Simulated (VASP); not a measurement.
# LuSi2Os2 (I4/mmm) in VASP: a series of runs

LuSi2Os2 is run at these levels: r2SCAN; tasks: single point.

Program: VASP 6.6.1. These are calculated values, not measurements. Logs are shortened: lines on timing, memory, paths and dates and some standing lists are left out, and cuts for length are marked.

### 1 The cell of the first run

Symmetry: I4/mmm, No. 139, tetragonal system. Conventional cell: a = 4.105 Å, b = 4.105 Å, c = 9.538 Å, α = 90.00°, β = 90.00°, γ = 90.00°. Os (site symmetry -4m2) has 4 Si at 2.37 Å and 4 Os at 2.90 Å and 4 Lu at 3.15 Å within 3.2 Å. Within 4.2 Å of Lu (site symmetry 4/mmm) lie 10 Si at 3.14 to 3.58 Å and 8 Os at 3.15 Å and 4 Lu at 4.10 Å. Si (site symmetry 4mm) has 4 Os at 2.37 Å and 1 Si at 2.38 Å and 4 Lu at 3.14 Å within 3.2 Å.

### 2 Single point, r2SCAN

File POSCAR:

```
LuSi2Os2
1.0
    0.0000000000      4.1045190000      0.0000000000
    4.1045190000      0.0000000000      0.0000000000
    2.0522590000      2.0522590000     -4.7690610000
Os Lu Si
2 1 2
Direct
    0.7500000000      0.2500000000      0.5000000000
    0.2500000000      0.7500000000      0.5000000000
    0.0000000000      0.0000000000      0.0000000000
    0.3750000000      0.3750000000      0.2500000000
    0.6250000000      0.6250000000      0.7500000000
```

File INCAR.step1:

```
SYSTEM = LuSi2Os2
PREC = Accurate
ENCUT = 520
ISMEAR = -1
SIGMA = 0.1
LREAL = .False.
LASPH = .True.
NELM = 80
NBANDS = 32
GGA = PE
ALGO = Normal
EDIFF = 1E-4
LWAVE = .True.
LCHARG = .False.
```

File INCAR.step2:

```
SYSTEM = LuSi2Os2
PREC = Accurate
ENCUT = 520
EDIFF = 1E-6
ISMEAR = -1
SIGMA = 0.1
LREAL = .False.
LASPH = .True.
NELM = 80
ALGO = Normal
ISIF = 2
LWAVE = .False.
LCHARG = .False.
METAGGA = R2SCAN
LMIXTAU = .True.
NBANDS = 32
ISTART = 1
```

File KPOINTS:

```
regular mesh
0
Gamma
  8 8 8
  0 0 0
```

Potentials or basis: VASP PAW PBE potentials, release 64 (Os, Lu, Si).

Launch:

```console
$ cat potpaw_PBE.64/Os/POTCAR potpaw_PBE.64/Lu/POTCAR potpaw_PBE.64/Si/POTCAR > POTCAR
$ cp INCAR.step1 INCAR
$ mpirun -np 1 vasp_std > vasp.out
$ cp INCAR.step2 INCAR
$ mpirun -np 1 vasp_std > vasp.out
```

OUTCAR:

```text
SYSTEM = LuSi2Os2
   PREC = Accurate
   ENCUT = 520
   EDIFF = 1E-6
   ISMEAR = -1
   LREAL = .False.
   LASPH = .True.
   NELM = 80
   ISIF = 2
   METAGGA = R2SCAN
   ISTART = 1

 ion  position               nearest neighbor table
   1  0.750  0.250  0.500-   4 2.37   5 2.37   4 2.37   5 2.37   2 2.90   2 2.90   2 2.90   2 2.90
                             3 3.15   3 3.15   3 3.15   3 3.15
   2  0.250  0.750  0.500-   4 2.37   5 2.37   4 2.37   5 2.37   1 2.90   1 2.90   1 2.90   1 2.90
                             3 3.15   3 3.15   3 3.15   3 3.15
   3  0.000  0.000  0.000-   4 3.14   5 3.14   5 3.14   5 3.14   4 3.14   4 3.14   5 3.14   4 3.14
                             2 3.15   1 3.15   2 3.15   1 3.15   1 3.15   2 3.15   2 3.15   1 3.15
   4  0.375  0.375  0.250-   1 2.37   2 2.37   2 2.37   1 2.37   5 2.38   3 3.14   3 3.14   3 3.14
                             3 3.14
   5  0.625  0.625  0.750-   1 2.37   2 2.37   2 2.37   1 2.37   4 2.38   3 3.14   3 3.14   3 3.14
                             3 3.14

  LATTYP: Found a body centered tetragonal cell.
 ALAT       =     4.1045190000
 C/A-ratio  =     2.3238099275

  Lattice vectors:

 A1 = (  -2.0522590000,   2.0522600000,   4.7690610000)
 A2 = (   2.0522600000,  -2.0522590000,   4.7690610000)
 A3 = (   2.0522590000,   2.0522590000,  -4.7690610000)

Analysis of symmetry for initial positions (statically):
=====================================================================
 Subroutine PRICEL returns:
 Original cell was already a primitive cell.

 Routine SETGRP: Setting up the symmetry group for a
 body centered tetragonal supercell.

 Subroutine GETGRP returns: Found 16 space group operations
 (whereof 16 operations were pure point group operations)
 out of a pool of 16 trial point group operations.

The static configuration has the point symmetry D_4h.

Analysis of symmetry for dynamics (positions and initial velocities):
=====================================================================
 Subroutine PRICEL returns:
 Original cell was already a primitive cell.

 Routine SETGRP: Setting up the symmetry group for a
 body centered tetragonal supercell.

 Subroutine GETGRP returns: Found 16 space group operations
 (whereof 16 operations were pure point group operations)
 out of a pool of 16 trial point group operations.

The dynamic configuration has the point symmetry D_4h.

 Subroutine INISYM returns: Found 16 space group operations
 (whereof 16 operations are pure point group operations),
 and found     1 'primitive' translations

----------------------------------------------------------------------------------------

                                     Primitive cell

  volume of cell :      80.3447

  direct lattice vectors                    reciprocal lattice vectors
     0.000000000  4.104519000  0.000000000     0.000000000  0.243633907  0.104842416
     4.104519000  0.000000000  0.000000000     0.243633907  0.000000000  0.104842416
     2.052259000  2.052259000 -4.769061000     0.000000000  0.000000000 -0.209684883

  length of vectors
     4.104519000  4.104519000  5.582783968     0.265234637  0.265234637  0.209684883

  position of ions in fractional coordinates (direct lattice)
     0.750000000  0.250000000  0.500000000
     0.250000000  0.750000000  0.500000000
     0.000000000  0.000000000  0.000000000
     0.375000000  0.375000000  0.250000000
     0.625000000  0.625000000  0.750000000

  ion indices of the primitive-cell ions
   primitive index   ion index
                 1           1
                 2           2
                 3           3
                 4           4
                 5           5

----------------------------------------------------------------------------------------

 KPOINTS: regular mesh

Automatic generation of k-mesh.
 Grid dimensions read from file:
 generate k-points for:    8    8    8

 Generating k-lattice:

  Cartesian coordinates                     Fractional coordinates (reciprocal lattice)
     0.000000000  0.030454238  0.013105302     0.125000000  0.000000000  0.000000000
     0.030454238  0.000000000  0.013105302     0.000000000  0.125000000  0.000000000
     0.000000000  0.000000000 -0.026210610     0.000000000  0.000000000  0.125000000

  Length of vectors
     0.033154330  0.033154330  0.026210610

  Shift w.r.t. Gamma in fractional coordinates (k-lattice)
     0.000000000  0.000000000  0.000000000

 Subroutine IBZKPT returns following result:
 ===========================================

 Found     59 irreducible k-points:

 Following reciprocal coordinates:
            Coordinates               Weight
  0.000000  0.000000  0.000000      1.000000
  0.125000  0.000000  0.000000      8.000000
  0.250000  0.000000  0.000000      8.000000
  0.375000  0.000000  0.000000      8.000000
  0.500000  0.000000  0.000000      4.000000
  0.125000  0.125000  0.000000      8.000000
[... 16 lines left out ...]
  0.250000  0.000000  0.125000      4.000000
  0.375000  0.000000  0.125000      8.000000
 [... further k-points ...]
   k-points           NKPTS =     59   k-points in BZ     NKDIM =     59   number of bands    NBANDS=     32
   number of dos      NEDOS =    301   number of ions     NIONS =      5
   total plane-waves  NPLWV =  43008
   dimension x,y,z NGX =    32 NGY =   32 NGZ =   42
   dimension x,y,z NGXF=    64 NGYF=   64 NGZF=   84
   ions per type =               2   1   2
   NGX,Y,Z   is equivalent  to a cutoff of  12.96, 12.96, 12.51 a.u.
   NGXF,Y,Z  is equivalent  to a cutoff of  25.92, 25.92, 25.01 a.u.
 SYSTEM =  LuSi2Os2
   PREC   = accura    normal or accurate (medium, high low for compatibility)
   ISTART =      1    job   : 0-new  1-cont  2-samecut
   ICHARG =      0    charge: 1-file 2-atom 10-const
   ISPIN  =      1    spin polarized calculation?
   LNONCOLLINEAR =      F non collinear calculations
   LSORBIT =      F    spin-orbit coupling
   LASPH  =      T    aspherical Exc in radial PAW
   ENCUT  =  520.0 eV  38.22 Ry    6.18 a.u.   7.63  7.63 10.38*2*pi/ulx,y,z
   NELM   =     80;   NELMIN=  2; NELMDL=  0     # of ELM steps
   EDIFF  = 0.1E-05   stopping-criterion for ELM
   LREAL  =      F    real-space projection
   EDIFFG = 0.1E-04   stopping-criterion for IOM
   NSW    =      0    number of steps for IOM
   IBRION =     -1    ionic relax: 0-MD 1-quasi-New 2-CG
   NFREE  =      0    steps in history (QN), initial steepest desc. (CG)
   ISIF   =      2    stress and relaxation
   ISYM   =      2    0-nonsym 1-usesym 2-fastsym
   POTIM  = 0.5000    time-step for ionic-motion
   TEBEG  =    0.0;   TEEND  =   0.0 temperature during run
   PSTRESS=    0.0 pullay stress
   NELECT =      49.0000    total number of electrons
   NUPDOWN=      -1.0000    fix difference up-down
   EMIN   =  10.00;   EMAX   =-10.00  energy-range for DOS
   EFERMI =   0.00;   METHOD = LEGACY
   ISMEAR =    -1;   SIGMA  =   0.10  broadening in eV -4-tet -1-fermi 0-gaus
   EFERMI_NEDOS =   21; number of points for ismear=-14 and -15
   IALGO  =     38    algorithm
   IMIX   =      4    mixing-type and parameters
     AMIX     =   0.40;   BMIX     =  1.00
     AMIX_MAG =   1.60;   BMIX_MAG =  1.00
  volume/ion in A,a.u.               =      16.07       108.44
  Fermi-wavevector in a.u.,A,eV,Ry     =   1.388314  2.623533 26.224085  1.927416
  Thomas-Fermi vector in A             =   2.512452
   LORBIT       =      0    0 simple, 1 ext, 2 COOP (PROOUT), +10 PAW based schemes
   METAGGA = R2SCAN    functional components
   LHFCALC =     F    Hartree Fock is set to
   AEXX    =    0.0000 exact exchange contribution
   IVDW    =     0    specifies the selected vdW correction
   LEPSILON=     F    determine dielectric tensor
   LRPA    =     F    only Hartree local field effects (RPA)
 non-spin polarized calculation
  energy-cutoff  :      520.00
  volume of cell :       80.34
 maximum number of plane-waves:      2182
   NGX = 15   NGY = 15   NGZ = 21

 number of electron      48.9999997 magnetization

 Free energy of the ion-electron system (eV)
  ---------------------------------------------------
  ext. energy  EPLUGINS =         0.00000000
  ---------------------------------------------------
  free energy    TOTEN  =      -165.40079286 eV

  energy without entropy =     -165.31016087  energy(sigma->0) =     -165.35547687

 E-fermi :   7.1793     XC(G=0): -13.2143

 val. band max:        7.1531001772   @ k =   0.3750   0.2500   0.0000
 cond. band min:       7.1796599029   @ k =   0.2500   0.0000   0.1250
 fundamental gap:      0.0265597257
 Fermi energy:         7.1793083057

 k-point     1 :       0.0000    0.0000    0.0000
  band No.  band energies     occupation
      1     -50.6004      2.00000
      2     -20.6531      2.00000
      3     -20.6530      2.00000
      4     -20.5207      2.00000
      5      -4.9518      2.00000
      6      -1.1586      2.00000
[... 24 lines left out ...]
     31      11.8673      0.00000
     32      12.0091      0.00000

 k-point     2 :       0.1250    0.0000    0.0000
  band No.  band energies     occupation
      1     -50.6003      2.00000
      2     -20.6608      2.00000
      3     -20.6522      2.00000
      4     -20.5207      2.00000
      5      -4.7599      2.00000
      6      -1.1582      2.00000
[... 24 lines left out ...]
     31      12.2243      0.00000
     32      12.7592      0.00000

 k-point     3 :       0.2500    0.0000    0.0000
  band No.  band energies     occupation
      1     -50.6000      2.00000
      2     -20.6792      2.00000
      3     -20.6499      2.00000
      4     -20.5206      2.00000
      5      -4.2251      2.00000
      6      -1.1961      2.00000
[... 24 lines left out ...]
     31      13.1434      0.00000
     32      13.4105      0.00000

 k-point     4 :       0.3750    0.0000    0.0000
  band No.  band energies     occupation
      1     -50.5996      2.00000
      2     -20.6974      2.00000
      3     -20.6477      2.00000
      4     -20.5205      2.00000
      5      -3.4999      2.00000
      6      -1.3926      2.00000
[... 654 lines left out ...]
     31      11.8452      0.00000
     32      12.3284      0.00000

 k-point    23 :       0.2500    0.0000    0.1250
  band No.  band energies     occupation
      1     -50.6000      2.00000
      2     -20.6794      2.00000
      3     -20.6501      2.00000
      4     -20.5194      2.00000
      5      -4.3266      2.00000
      6      -0.9483      2.00000
[... 24 lines left out ...]
     31      13.2444      0.00000
     32      13.4140      0.00000

 k-point    24 :       0.3750    0.0000    0.1250
  band No.  band energies     occupation
      1     -50.5997      2.00000
      2     -20.6976      2.00000
      3     -20.6479      2.00000
      4     -20.5193      2.00000
      5      -3.6575      2.00000
      6      -1.0689      2.00000
[... 24 lines left out ...]
     31      13.1745      0.00000
     32      13.9349      0.00000

 [... further k-points ...]
[... 5 lines left out ...]
  --------------------------------------------------------------------------------------
  -------------------------------------------------------------------------------------
  Total        1.8276198      1.8276198      0.8627434      0.0000000      0.0000001      0.0000001
  in kB       36.4450900     36.4450900     17.2042122      0.0000000      0.0000018      0.0000018
  external PRESSURE =      30.0314640 kB  Pullay stress =       0.0000000 kB

 VOLUME and BASIS-vectors are now :
 -----------------------------------------------------------------------------
  energy-cutoff  :      520.00
  volume of cell :       80.34
      direct lattice vectors                 reciprocal lattice vectors
     0.000000000  4.104519000  0.000000000     0.000000000  0.243633907  0.104842416
     4.104519000  0.000000000  0.000000000     0.243633907  0.000000000  0.104842416
     2.052259000  2.052259000 -4.769061000     0.000000000  0.000000000 -0.209684883

 POSITION                                       TOTAL-FORCE (eV/Angst)
 -----------------------------------------------------------------------------------
      2.05226      4.10452     -2.38453         0.000000      0.000000      0.000000
      4.10452      2.05226     -2.38453        -0.000000      0.000000      0.000000
      0.00000      0.00000      0.00000        -0.000000     -0.000000      0.000000
      2.05226      2.05226     -1.19227        -0.000000     -0.000000     -0.131510
      4.10452      4.10452     -3.57680         0.000000      0.000000      0.131510
 -----------------------------------------------------------------------------------
    total drift:                                0.000000     -0.000000     -0.000000

  FREE ENERGIE OF THE ION-ELECTRON SYSTEM (eV)
  ---------------------------------------------------
  free  energy   TOTEN  =      -165.4007928637 eV

  energy  without entropy=     -165.3101608703  energy(sigma->0) =     -165.35547687
```

Run time: 6.8 min. Hardware: 1 thread of AMD EPYC 9R45 (Zen 5), shared host; peak memory 0.3 GiB.

Results:

```yaml
Free_energy: -165.4008 eV
Pressure: 3.0 GPa
Largest_force: 0.132 eV/Å
Band_gap_on_the_k_mesh: zero (an odd number of electrons rules out a gap without spin polarisation)
```

Forces in eV/Å, atoms in the order of the input:
```
Os   0.000  0.000  0.000
Os   0.000  0.000  0.000
Lu   0.000  0.000  0.000
Si   0.000  0.000 -0.132
Si   0.000  0.000  0.132
```

Levels at points of the mesh, in eV from the Fermi level:
| k point | band 21 | band 22 | band 23 | band 24 | band 25 | band 26 | band 27 | band 28 |
| --- | --- | --- | --- | --- | --- | --- | --- | --- |
| (0.00, 0.00, 0.00) | -1.12 | -1.11 | -0.32 | -0.32 | -0.16 | 0.50 | 2.72 | 3.51 |
| (0.50, 0.00, 0.00) | -2.26 | -2.14 | -2.00 | -1.08 | -0.30 | 1.10 | 2.89 | 3.61 |
| (0.50, 0.50, 0.00) | -2.65 | -2.40 | -1.24 | -0.68 | -0.51 | -0.34 | 2.77 | 3.05 |
| (0.00, 0.00, 0.50) | -2.68 | 0.41 | 0.47 | 0.47 | 0.65 | 2.72 | 2.95 | 3.53 |

Caveat: the cell stands under pressure; the PAW data sets were made with another functional, which shifts forces and pressure a little; spin-orbit coupling is left out, which moves the levels of the heavy elements.

### 3 Single point, r2SCAN

POSCAR is that of step 2.

File INCAR.step1:

```
  PREC = Accurate
  ENCUT = 520
  ISMEAR = -1
  SIGMA = 0.1
  LREAL = False
  LASPH = True
  NELM = 100
  ISYM = 0
  NBANDS = 32
  GGA = PE
  ALGO = Normal
  EDIFF = 1E-4
  LWAVE = True
  LCHARG = False
```

File INCAR.step2:

```
  PREC = Accurate
  ENCUT = 520
  EDIFF = 1E-6
  ISMEAR = -1
  SIGMA = 0.1
  LREAL = False
  LASPH = True
  NELM = 100
  ALGO = Normal
  ISIF = 2
  LWAVE = False
  LCHARG = True
  METAGGA = R2SCAN
  LMIXTAU = True
  LELF = True
  LVHAR = True
  ISYM = 0
  NBANDS = 32
  ISTART = 1
```

File KPOINTS:

```
Automatic mesh
0
Gamma
  5 5 5
```

Potentials or basis: VASP PAW PBE potentials, release 64 (Os, Lu, Si).

Launch:

```console
$ cat potpaw_PBE.64/Os/POTCAR potpaw_PBE.64/Lu/POTCAR potpaw_PBE.64/Si/POTCAR > POTCAR
$ cp INCAR.step1 INCAR
$ mpirun -np 1 vasp_std > vasp.out
$ cp INCAR.step2 INCAR
$ mpirun -np 1 vasp_std > vasp.out
```

Run time: 7.8 min. Hardware: 1 thread of AMD EPYC 9R45 (Zen 5), shared host; peak memory 0.31 GiB.

It converged, with:

- Free energy: -165.4143 eV
- Pressure: 2.9 GPa
- Largest force: 0.252 eV/Å
- Band gap on the k mesh: zero (an odd number of electrons rules out a gap without spin polarisation)

Forces in eV/Å, atoms in the order of the input:
```
Os   0.000  0.000  0.000
Os   0.000  0.000  0.000
Lu   0.000  0.000  0.000
Si   0.000  0.000 -0.252
Si   0.000  0.000  0.252
```

Stress tensor (GPa, compression positive):
```
 3.83 -0.01 -0.01
-0.01  3.83 -0.01
-0.01 -0.01  1.07
```

Levels at points of the mesh, in eV from the Fermi level:
```csv
k point,band 22,band 23,band 24,band 25,band 26,band 27,band 28,band 29
"(0.00, 0.00, 0.00)",-1.07,-0.27,-0.27,-0.13,0.56,2.80,3.55,3.55
```

Caveat: the PAW data sets were made with another functional, which shifts forces and pressure a little; spin-orbit coupling is left out, which moves the levels of the heavy elements.

### 4 Single point, r2SCAN

POSCAR is that of step 3.

File INCAR.step1:

```
SYSTEM = LuSi2Os2
PREC = Accurate
ENCUT = 520
ISMEAR = -1
SIGMA = 0.1
LREAL = .FALSE.
LASPH = .TRUE.
NELM = 100
ISYM = 0
NBANDS = 32
GGA = PE
ALGO = Normal
EDIFF = 1E-4
LWAVE = .TRUE.
LCHARG = .FALSE.
```

File INCAR.step2:

```
SYSTEM = LuSi2Os2
PREC = Accurate
ENCUT = 520
EDIFF = 1E-6
ISMEAR = -1
SIGMA = 0.1
LREAL = .FALSE.
LASPH = .TRUE.
NELM = 100
ALGO = Normal
ISIF = 2
LWAVE = .FALSE.
LCHARG = .FALSE.
METAGGA = R2SCAN
LMIXTAU = .TRUE.
ISYM = 0
NBANDS = 32
ISTART = 1
```

File KPOINTS:

```
Automatic mesh
0
Gamma
  5 5 5
  0.5 0.5 0.5
```

Launch:

```console
$ cat potpaw_PBE.64/Os/POTCAR potpaw_PBE.64/Lu/POTCAR potpaw_PBE.64/Si/POTCAR > POTCAR
$ cp INCAR.step1 INCAR
$ mpirun -np 1 vasp_std > vasp.out
$ cp INCAR.step2 INCAR
$ mpirun -np 1 vasp_std > vasp.out
```

Run time: 14 min. Hardware: 1 thread of AMD EPYC 9R45 (Zen 5), shared host; peak memory 0.43 GiB.

The run converged. Its results:

| Item | Value |
| --- | --- |
| Free energy | -165.4127 eV |
| Pressure | 2.9 GPa |
| Largest force | 0.054 eV/Å |
| Band gap on the k mesh | zero (an odd number of electrons rules out a gap without spin polarisation) |

Forces on the atoms (eV/Å):
```
Os   0.000  0.000  0.000
Os   0.000  0.000  0.000
Lu   0.000  0.000  0.000
Si   0.000  0.000 -0.054
Si   0.000  0.000  0.054
```

Stress tensor (GPa, compression positive):
```
 3.39 -0.01 -0.01
-0.01  3.39 -0.01
-0.01 -0.01  1.98
```

Levels at points of the mesh, in eV from the Fermi level:
```
           k point  band 22  band 23  band 24  band 25  band 26  band 27  band 28  band 29
(0.50, 0.50, 0.50)    -2.41    -1.26    -0.69    -0.53    -0.35     2.75     3.03     3.90
(0.50, 0.50, 0.00)    -2.41    -1.26    -0.69    -0.53    -0.35     2.75     3.03     3.90
```

Caveat: the PAW data sets were made with another functional, which shifts forces and pressure a little; spin-orbit coupling is left out, which moves the levels of the heavy elements.

### 5 The runs side by side

| k mesh | gap on the mesh (eV) | pressure (GPa) | largest force (eV/Å) |
| --- | --- | --- | --- |
| 8 × 8 × 8 | none | 3.0 | 0.13 |
| 5 × 5 × 5 | none | 2.9 | 0.25 |
| 5 × 5 × 5, shifted | none | 2.9 | 0.05 |

Alike in all rows: task single point; level r2SCAN; potentials or basis VASP PAW PBE potentials, release 64 (Os, Lu, Si); no spin polarisation; cell as given; cutoff (eV) 520; smearing fermi-dirac 0.1 eV.

Caveats: the PAW data sets were made with another functional, which shifts forces and pressure a little; spin-orbit coupling is left out, which moves the levels of the heavy elements; the cell stands under pressure (at least some runs).

Absolute energies hang on the potentials; compare differences alone.
